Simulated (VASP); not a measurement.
# Shielding tensors and field gradients of ZrO2 (Cubic zirconia), part 3 of 4

Aim: NMR shielding tensors and field gradients of ZrO2 (Cubic zirconia). The cell is of the fluorite type, one of the forms listed for this formula, which need not be the common one. The start is a cell from a database of measured crystal structures.

VASP 6.6.1, plane waves and PAW; the level of theory is named at each step.

So far. Step 2 (Ground state): The cell has a gap of 3.39 eV on this mesh and a pressure of +7.1 GPa, which holds the misfit of the given cell and coordinates with this functional, and any error of cutoff, mesh and data sets. Spin-orbit coupling is left out, which can shift or reorder these edges.

The database entry behind the starting cell differs from later determinations by our own check (about 0.5 % short), so it need not match the best structure at ambient conditions.

### 4. Another functional, PAW release LDA 64

This step: chemical shifts by linear response (GIPAW), LDA; plane waves and PAW (Zr_sv, O) (VASP 6.6.1).

The functional is changed, to see how much the shieldings depend on it.

INCAR

```
SYSTEM = ZrO2
PREC = Accurate
ENCUT = 560
EDIFF = 1E-09
NELM = 100
ISMEAR = 0
SIGMA = 0.01
LREAL = .FALSE.
ALGO = Normal
GGA = CA
NBANDS = 18
LASPH = .TRUE.
LWAVE = .FALSE.
LCHARG = .FALSE.
KPAR = 2
LCHIMAG = .TRUE.
LEFG = .TRUE.
DQ = 0.001
ICHIBARE = 1
LNMR_SYM_RED = .TRUE.
```

POSCAR

```
ZrO2
1.0
    0.0000000000      2.5350000000      2.5350000000
    2.5350000000      0.0000000000      2.5350000000
    2.5350000000      2.5350000000      0.0000000000
Zr O
1 2
Direct
    0.0000000000      0.0000000000      0.0000000000
    0.7500000000      0.7500000000      0.7500000000
    0.2500000000      0.2500000000      0.2500000000
```

KPOINTS

```
Automatic mesh
0
Gamma
8 8 8
0 0 0
```

Potentials, in the order of the species: Zr_sv and O (LDA family, release 64).

Started as:

```console
mpirun -np 2 vasp_std
```

What it wrote:

```text
[banner, memory and clock lines left out]
running    2 mpi-ranks, on    1 nodes
 distrk:  each k-point on    1 cores,    2 groups
 distr:  one band on    1 cores,    1 groups

 POSCAR found type information on POSCAR ZrO
 POSCAR found :  2 types and       3 ions
 LDA part: xc-table for (Slater(with rela. corr.)+CA(PZ))
 , standard interpolation
 POSCAR, INCAR and KPOINTS ok, starting setup
 FFT: planning ... GRIDC
 FFT: planning ... GRID_SOFT
 FFT: planning ... GRID
 WAVECAR not read
 entering main loop
       N       E                     dE             d eps       ncg     rms          rms(c)
DAV:   1     0.194740548385E+03    0.19474E+03   -0.15097E+04  1044   0.146E+03
DAV:   2    -0.275854457660E+02   -0.22233E+03   -0.21573E+03  1324   0.367E+02
DAV:   3    -0.371595996939E+02   -0.95742E+01   -0.95275E+01  1372   0.745E+01
DAV:   4    -0.375276734138E+02   -0.36807E+00   -0.36784E+00  1500   0.108E+01
DAV:   5    -0.375314026995E+02   -0.37293E-02   -0.37292E-02  1262   0.128E+00    0.251E+01
DAV:   6    -0.315379325529E+02    0.59935E+01   -0.25127E+01  1098   0.410E+01    0.918E+00
DAV:   7    -0.314264550008E+02    0.11148E+00   -0.13627E+00  1390   0.857E+00    0.717E+00
DAV:   8    -0.313599985226E+02    0.66456E-01   -0.24199E-01  1078   0.457E+00    0.996E-01
DAV:   9    -0.313563675177E+02    0.36310E-02   -0.25876E-02  1248   0.125E+00    0.471E-01
DAV:  10    -0.313563880540E+02   -0.20536E-04   -0.38502E-03  1094   0.627E-01    0.218E-01
DAV:  11    -0.313563402473E+02    0.47807E-04   -0.93321E-04  1064   0.296E-01    0.101E-01
DAV:  12    -0.313562991983E+02    0.41049E-04   -0.16019E-04  1102   0.111E-01    0.737E-03
DAV:  13    -0.313562990683E+02    0.13003E-06   -0.29757E-06  1288   0.165E-02    0.396E-03
DAV:  14    -0.313562989805E+02    0.87759E-07   -0.41452E-07  1346   0.478E-03    0.453E-03
DAV:  15    -0.313562989564E+02    0.24116E-07   -0.72041E-08  1158   0.263E-03    0.534E-04
DAV:  16    -0.313562989564E+02    0.19554E-10   -0.79043E-09  1452   0.609E-04
ion   1
     0.0000000    -0.0000000    -0.0000000    -0.0000000    -0.0000000    -0.0000000
     0.0000523    -0.0000000    -0.0000000    -0.0000000    -0.0000000    -0.0000000
     0.0000720    -0.0000000    -0.0000000    -0.0000000    -0.0000000    -0.0000000
     0.0000992    -0.0000000    -0.0000000    -0.0000000    -0.0000000    -0.0000000
     0.0001366    -0.0000000    -0.0000000    -0.0000000    -0.0000000    -0.0000000

     0.0000000    -0.0000000    -0.0000000    -0.0000000    -0.0000000     0.0000000
     0.0000523    -0.0000000    -0.0000000    -0.0000000    -0.0000000     0.0000000
     0.0000720    -0.0000000    -0.0000000    -0.0000000    -0.0000000     0.0000000
     0.0000992    -0.0000000    -0.0000000    -0.0000000    -0.0000000     0.0000000
     0.0001366    -0.0000000    -0.0000000    -0.0000000    -0.0000000     0.0000000

ion   2
     0.0000000    -0.0000000    -0.0000000    -0.0000000    -0.0000000    -0.0000000
     0.0000293    -0.0000000    -0.0000000    -0.0000000    -0.0000000    -0.0000000
     0.0000403    -0.0000000    -0.0000000    -0.0000000    -0.0000000    -0.0000000
     0.0000555    -0.0000000    -0.0000000    -0.0000000    -0.0000000    -0.0000000
     0.0000765    -0.0000000    -0.0000000    -0.0000000    -0.0000000    -0.0000000

     0.0000000    -0.0000000    -0.0000000    -0.0000000    -0.0000000    -0.0000000
     0.0000293    -0.0000000    -0.0000000    -0.0000000    -0.0000000    -0.0000000
     0.0000403    -0.0000000    -0.0000000    -0.0000000    -0.0000000    -0.0000000
     0.0000555    -0.0000000    -0.0000000    -0.0000000    -0.0000000    -0.0000000
     0.0000765    -0.0000000    -0.0000000    -0.0000000    -0.0000000    -0.0000000

ion   3
     0.0000000    -0.0000000    -0.0000000    -0.0000000     0.0000000     0.0000000
     0.0000293    -0.0000000    -0.0000000    -0.0000000     0.0000000     0.0000000
     0.0000403    -0.0000000    -0.0000000    -0.0000000     0.0000000     0.0000000
     0.0000555    -0.0000000    -0.0000000    -0.0000000     0.0000000     0.0000000
     0.0000765    -0.0000000    -0.0000000    -0.0000000     0.0000000     0.0000000

     0.0000000    -0.0000000    -0.0000000    -0.0000000     0.0000000     0.0000000
     0.0000293    -0.0000000    -0.0000000    -0.0000000     0.0000000     0.0000000
     0.0000403    -0.0000000    -0.0000000    -0.0000000     0.0000000     0.0000000
     0.0000555    -0.0000000    -0.0000000    -0.0000000     0.0000000     0.0000000
     0.0000765    -0.0000000    -0.0000000    -0.0000000     0.0000000     0.0000000

   1 F= -.31356299E+02 E0= -.31356299E+02  d E =-.549549-120
DAV:   1    -0.180118142746E+03   -0.18012E+03    0.00000E+00     0   0.000E+00
DAV:   2    -0.180118142746E+03    0.00000E+00    0.00000E+00     0   0.000E+00
BDIR= 1  IDIR= 2  IQ= -1
DAV:   1    -0.360229846916E+03   -0.36023E+03   -0.21363E-02  1200   0.125E+00
DAV:   2    -0.360229923315E+03   -0.76399E-04   -0.76399E-04  1266   0.198E-01
DAV:   3    -0.360229924184E+03   -0.86854E-06   -0.86848E-06  1420   0.157E-02
DAV:   4    -0.360229924205E+03   -0.21454E-07   -0.21467E-07  1356   0.127E-03
DAV:   5    -0.360229924205E+03   -0.97202E-11   -0.10766E-09   946   0.107E-04
       N       E                     dE             d eps       ncg     rms
RMM:   1    -0.855688000091E+02   -0.85569E+02   -0.18462E+02  1557   0.908E+01
RMM:   2    -0.905715189740E+02   -0.50027E+01   -0.12653E+01  2015   0.146E+01
RMM:   3    -0.909369542533E+02   -0.36544E+00   -0.50313E-01  1998   0.287E+00
RMM:   4    -0.909574286610E+02   -0.20474E-01   -0.54077E-02  2080   0.740E-01
RMM:   5    -0.909589433853E+02   -0.15147E-02   -0.24809E-03  2056   0.181E-01
RMM:   6    -0.909590604413E+02   -0.11706E-03   -0.31428E-04  2070   0.531E-02
RMM:   7    -0.909590715239E+02   -0.11083E-04   -0.22125E-05  1907   0.149E-02
RMM:   8    -0.909590725250E+02   -0.10011E-05   -0.25025E-06  1790   0.440E-03
RMM:   9    -0.909590726214E+02   -0.96422E-07   -0.21153E-07  1547   0.135E-03
RMM:  10    -0.909590726324E+02   -0.11016E-07   -0.24809E-08  1280   0.438E-04
RMM:  11    -0.909590726336E+02   -0.11363E-08   -0.27779E-09  1118   0.168E-04
RMM:  12    -0.909590726337E+02   -0.14039E-09   -0.30056E-10  1038   0.782E-05
BDIR= 1  IDIR= 2  IQ=  0
DAV:   1    -0.360236071909E+03   -0.36024E+03   -0.47810E-10   546   0.215E-04
DAV:   2    -0.360236071909E+03    0.83787E-10   -0.41896E-11   528   0.625E-05
       N       E                     dE             d eps       ncg     rms
RMM:   1    -0.856729671990E+02   -0.85673E+02   -0.18570E+02  1557   0.908E+01
RMM:   2    -0.905625609602E+02   -0.48896E+01   -0.12088E+01  2014   0.145E+01
[...]
RMM:   6    -0.873082504391E+02   -0.12142E-03   -0.33670E-04  2125   0.663E-02
RMM:   7    -0.873082634262E+02   -0.12987E-04   -0.26994E-05  2008   0.194E-02
RMM:   8    -0.873082646521E+02   -0.12259E-05   -0.33742E-06  1908   0.606E-03
RMM:   9    -0.873082648103E+02   -0.15824E-06   -0.33736E-07  1644   0.197E-03
RMM:  10    -0.873082648271E+02   -0.16806E-07   -0.46798E-08  1344   0.666E-04
RMM:  11    -0.873082648295E+02   -0.23399E-08   -0.49793E-09  1223   0.252E-04
RMM:  12    -0.873082648297E+02   -0.25182E-09   -0.71293E-10  1179   0.111E-04
BDIR= 3  IDIR= 1  IQ=  0
DAV:   1    -0.360236071909E+03   -0.36024E+03   -0.47825E-10   546   0.215E-04
DAV:   2    -0.360236071909E+03    0.71793E-10   -0.41658E-11   528   0.625E-05
       N       E                     dE             d eps       ncg     rms
RMM:   1    -0.820292028909E+02   -0.82029E+02   -0.16236E+02  1521   0.902E+01
RMM:   2    -0.869288451983E+02   -0.48996E+01   -0.14093E+01  2029   0.147E+01
RMM:   3    -0.872809116231E+02   -0.35207E+00   -0.50661E-01  2027   0.324E+00
RMM:   4    -0.873022514105E+02   -0.21340E-01   -0.58418E-02  2091   0.904E-01
RMM:   5    -0.873037854863E+02   -0.15341E-02   -0.26139E-03  2061   0.217E-01
RMM:   6    -0.873039079691E+02   -0.12248E-03   -0.33972E-04  2060   0.664E-02
RMM:   7    -0.873039210265E+02   -0.13057E-04   -0.27045E-05  1930   0.194E-02
RMM:   8    -0.873039222502E+02   -0.12237E-05   -0.33603E-06  1823   0.605E-03
RMM:   9    -0.873039224085E+02   -0.15835E-06   -0.33657E-07  1573   0.197E-03
RMM:  10    -0.873039224254E+02   -0.16933E-07   -0.46920E-08  1282   0.672E-04
RMM:  11    -0.873039224278E+02   -0.23679E-08   -0.50561E-09  1170   0.256E-04
RMM:  12    -0.873039224281E+02   -0.25321E-09   -0.71638E-10  1117   0.111E-04
BDIR= 3  IDIR= 1  IQ=  1
DAV:   1    -0.360228074998E+03   -0.36023E+03   -0.22661E-02  1260   0.125E+00
DAV:   2    -0.360228153804E+03   -0.78806E-04   -0.78806E-04  1250   0.200E-01
DAV:   3    -0.360228154664E+03   -0.86009E-06   -0.86010E-06  1408   0.159E-02
DAV:   4    -0.360228154672E+03   -0.78987E-08   -0.78435E-08  1348   0.128E-03
DAV:   5    -0.360228154672E+03   -0.32401E-10   -0.72739E-10   940   0.118E-04
       N       E                     dE             d eps       ncg     rms
RMM:   1    -0.820248035067E+02   -0.82025E+02   -0.16233E+02  1521   0.902E+01
RMM:   2    -0.869240297506E+02   -0.48992E+01   -0.14101E+01  2027   0.147E+01
RMM:   3    -0.872762136105E+02   -0.35218E+00   -0.50681E-01  2043   0.324E+00
RMM:   4    -0.872975750634E+02   -0.21361E-01   -0.58499E-02  2125   0.904E-01
RMM:   5    -0.872991122817E+02   -0.15372E-02   -0.26264E-03  2102   0.217E-01
RMM:   6    -0.872992344859E+02   -0.12220E-03   -0.33937E-04  2126   0.664E-02
RMM:   7    -0.872992475518E+02   -0.13066E-04   -0.27072E-05  2008   0.194E-02
RMM:   8    -0.872992487960E+02   -0.12443E-05   -0.34098E-06  1904   0.615E-03
RMM:   9    -0.872992489564E+02   -0.16038E-06   -0.34415E-07  1641   0.201E-03
RMM:  10    -0.872992489735E+02   -0.17069E-07   -0.47312E-08  1344   0.675E-04
RMM:  11    -0.872992489759E+02   -0.23762E-08   -0.50864E-09  1229   0.256E-04
RMM:  12    -0.872992489761E+02   -0.25426E-09   -0.71996E-10  1178   0.111E-04
BDIR= 3  IDIR= 2  IQ= -1
DAV:   1    -0.360229846916E+03   -0.36023E+03   -0.21363E-02  1200   0.125E+00
DAV:   2    -0.360229923315E+03   -0.76399E-04   -0.76399E-04  1266   0.198E-01
DAV:   3    -0.360229924184E+03   -0.86849E-06   -0.86847E-06  1420   0.157E-02
DAV:   4    -0.360229924205E+03   -0.21493E-07   -0.21467E-07  1356   0.127E-03
DAV:   5    -0.360229924205E+03   -0.10459E-09   -0.10763E-09   946   0.107E-04
       N       E                     dE             d eps       ncg     rms
RMM:   1    -0.845090409327E+02   -0.84509E+02   -0.17387E+02  1542   0.906E+01
RMM:   2    -0.897362095886E+02   -0.52272E+01   -0.15170E+01  2018   0.150E+01
RMM:   3    -0.900807561414E+02   -0.34455E+00   -0.53597E-01  2012   0.318E+00
RMM:   4    -0.901017961141E+02   -0.21040E-01   -0.57809E-02  2101   0.862E-01
RMM:   5    -0.901032258715E+02   -0.14298E-02   -0.25999E-03  2078   0.209E-01
RMM:   6    -0.901033388417E+02   -0.11297E-03   -0.30581E-04  2090   0.630E-02
RMM:   7    -0.901033504561E+02   -0.11614E-04   -0.25587E-05  1971   0.190E-02
RMM:   8    -0.901033516608E+02   -0.12048E-05   -0.31964E-06  1879   0.601E-03
RMM:   9    -0.901033518115E+02   -0.15061E-06   -0.33833E-07  1629   0.198E-03
RMM:  10    -0.901033518282E+02   -0.16717E-07   -0.44649E-08  1340   0.669E-04
RMM:  11    -0.901033518304E+02   -0.22189E-08   -0.49600E-09  1197   0.253E-04
RMM:  12    -0.901033518306E+02   -0.24211E-09   -0.66928E-10  1111   0.107E-04
BDIR= 3  IDIR= 2  IQ=  0
DAV:   1    -0.360236071909E+03   -0.36024E+03   -0.47827E-10   546   0.215E-04
DAV:   2    -0.360236071909E+03    0.60140E-10   -0.42032E-11   528   0.625E-05
       N       E                     dE             d eps       ncg     rms
RMM:   1    -0.843898290631E+02   -0.84390E+02   -0.17268E+02  1541   0.906E+01
RMM:   2    -0.897333475462E+02   -0.53435E+01   -0.15868E+01  2019   0.151E+01
RMM:   3    -0.900818070784E+02   -0.34846E+00   -0.54036E-01  1997   0.319E+00
RMM:   4    -0.901032234617E+02   -0.21416E-01   -0.58857E-02  2077   0.867E-01
RMM:   5    -0.901046953213E+02   -0.14719E-02   -0.26012E-03  2041   0.210E-01
RMM:   6    -0.901048102262E+02   -0.11490E-03   -0.31324E-04  2046   0.634E-02
RMM:   7    -0.901048219076E+02   -0.11681E-04   -0.25531E-05  1916   0.190E-02
RMM:   8    -0.901048231151E+02   -0.12075E-05   -0.32020E-06  1817   0.602E-03
RMM:   9    -0.901048232655E+02   -0.15042E-06   -0.33678E-07  1566   0.198E-03
RMM:  10    -0.901048232822E+02   -0.16667E-07   -0.44468E-08  1294   0.668E-04
RMM:  11    -0.901048232844E+02   -0.22031E-08   -0.49239E-09  1141   0.251E-04
RMM:  12    -0.901048232846E+02   -0.24079E-09   -0.66483E-10  1063   0.106E-04
BDIR= 3  IDIR= 2  IQ=  1
DAV:   1    -0.360241961420E+03   -0.36024E+03   -0.21333E-02  1200   0.125E+00
DAV:   2    -0.360242038692E+03   -0.77272E-04   -0.77272E-04  1274   0.198E-01
DAV:   3    -0.360242039518E+03   -0.82550E-06   -0.82543E-06  1398   0.156E-02
DAV:   4    -0.360242039539E+03   -0.21512E-07   -0.21564E-07  1378   0.128E-03
DAV:   5    -0.360242039539E+03   -0.70827E-10   -0.10453E-09   948   0.106E-04
       N       E                     dE             d eps       ncg     rms
RMM:   1    -0.844317857961E+02   -0.84432E+02   -0.17311E+02  1543   0.906E+01
RMM:   2    -0.897371168015E+02   -0.53053E+01   -0.15810E+01  2019   0.151E+01
RMM:   3    -0.900837095866E+02   -0.34659E+00   -0.54165E-01  2011   0.318E+00
RMM:   4    -0.901045057859E+02   -0.20796E-01   -0.56349E-02  2107   0.859E-01
RMM:   5    -0.901059212254E+02   -0.14154E-02   -0.25840E-03  2076   0.209E-01
RMM:   6    -0.901060340916E+02   -0.11287E-03   -0.30630E-04  2092   0.630E-02
RMM:   7    -0.901060457139E+02   -0.11622E-04   -0.25373E-05  1968   0.190E-02
RMM:   8    -0.901060469136E+02   -0.11997E-05   -0.31751E-06  1880   0.599E-03
RMM:   9    -0.901060470629E+02   -0.14924E-06   -0.33631E-07  1627   0.197E-03
RMM:  10    -0.901060470793E+02   -0.16468E-07   -0.43987E-08  1336   0.657E-04
RMM:  11    -0.901060470815E+02   -0.21774E-08   -0.48475E-09  1186   0.248E-04
RMM:  12    -0.901060470817E+02   -0.23944E-09   -0.66101E-10  1117   0.106E-04
       N       E                     dE             d eps       ncg     rms
RLQ:   1    -0.180351844844E+01   -0.18035E+01   -0.10106E+01  1698   0.216E+01
RLQ:   2    -0.189399484095E+01   -0.90476E-01   -0.18567E-01  1797   0.155E+00
RLQ:   3    -0.189991254470E+01   -0.59177E-02   -0.10205E-02  1838   0.269E-01
RLQ:   4    -0.190015025882E+01   -0.23771E-03   -0.44217E-04  1846   0.559E-02
RLQ:   5    -0.190016341318E+01   -0.13154E-04   -0.24619E-05  1735   0.120E-02
RLQ:   6    -0.190016420124E+01   -0.78806E-06   -0.15713E-06  1488   0.283E-03
RLQ:   7    -0.190016426120E+01   -0.59961E-07   -0.12428E-07  1327   0.690E-04
RLQ:   8    -0.190016426606E+01   -0.48589E-08   -0.78393E-09  1122   0.194E-04
RLQ:   9    -0.190016426657E+01   -0.50592E-09   -0.12644E-09   867   0.815E-05
```

The job ended after 5.6 min (2 MPI ranks of Intel Xeon Platinum 8259CL at 2.50GHz (Skylake/Cascade Lake), shared host; peak memory 0.45 GiB).

(Continued in part 4 of 4.)

[Lines on the potential files, build, host, timing and source positions are cut from VASP's logs without a mark.]

[Logs are printed without paths, hosts, clocks, repeated set-up lines and the standing remarks that a program may print on its own settings, such as how far it seeks lower states.]

[Hosts, paths, dates, database ids (printed as entryN), source tags and the programs' standing remarks are cut or masked in the printed files.]
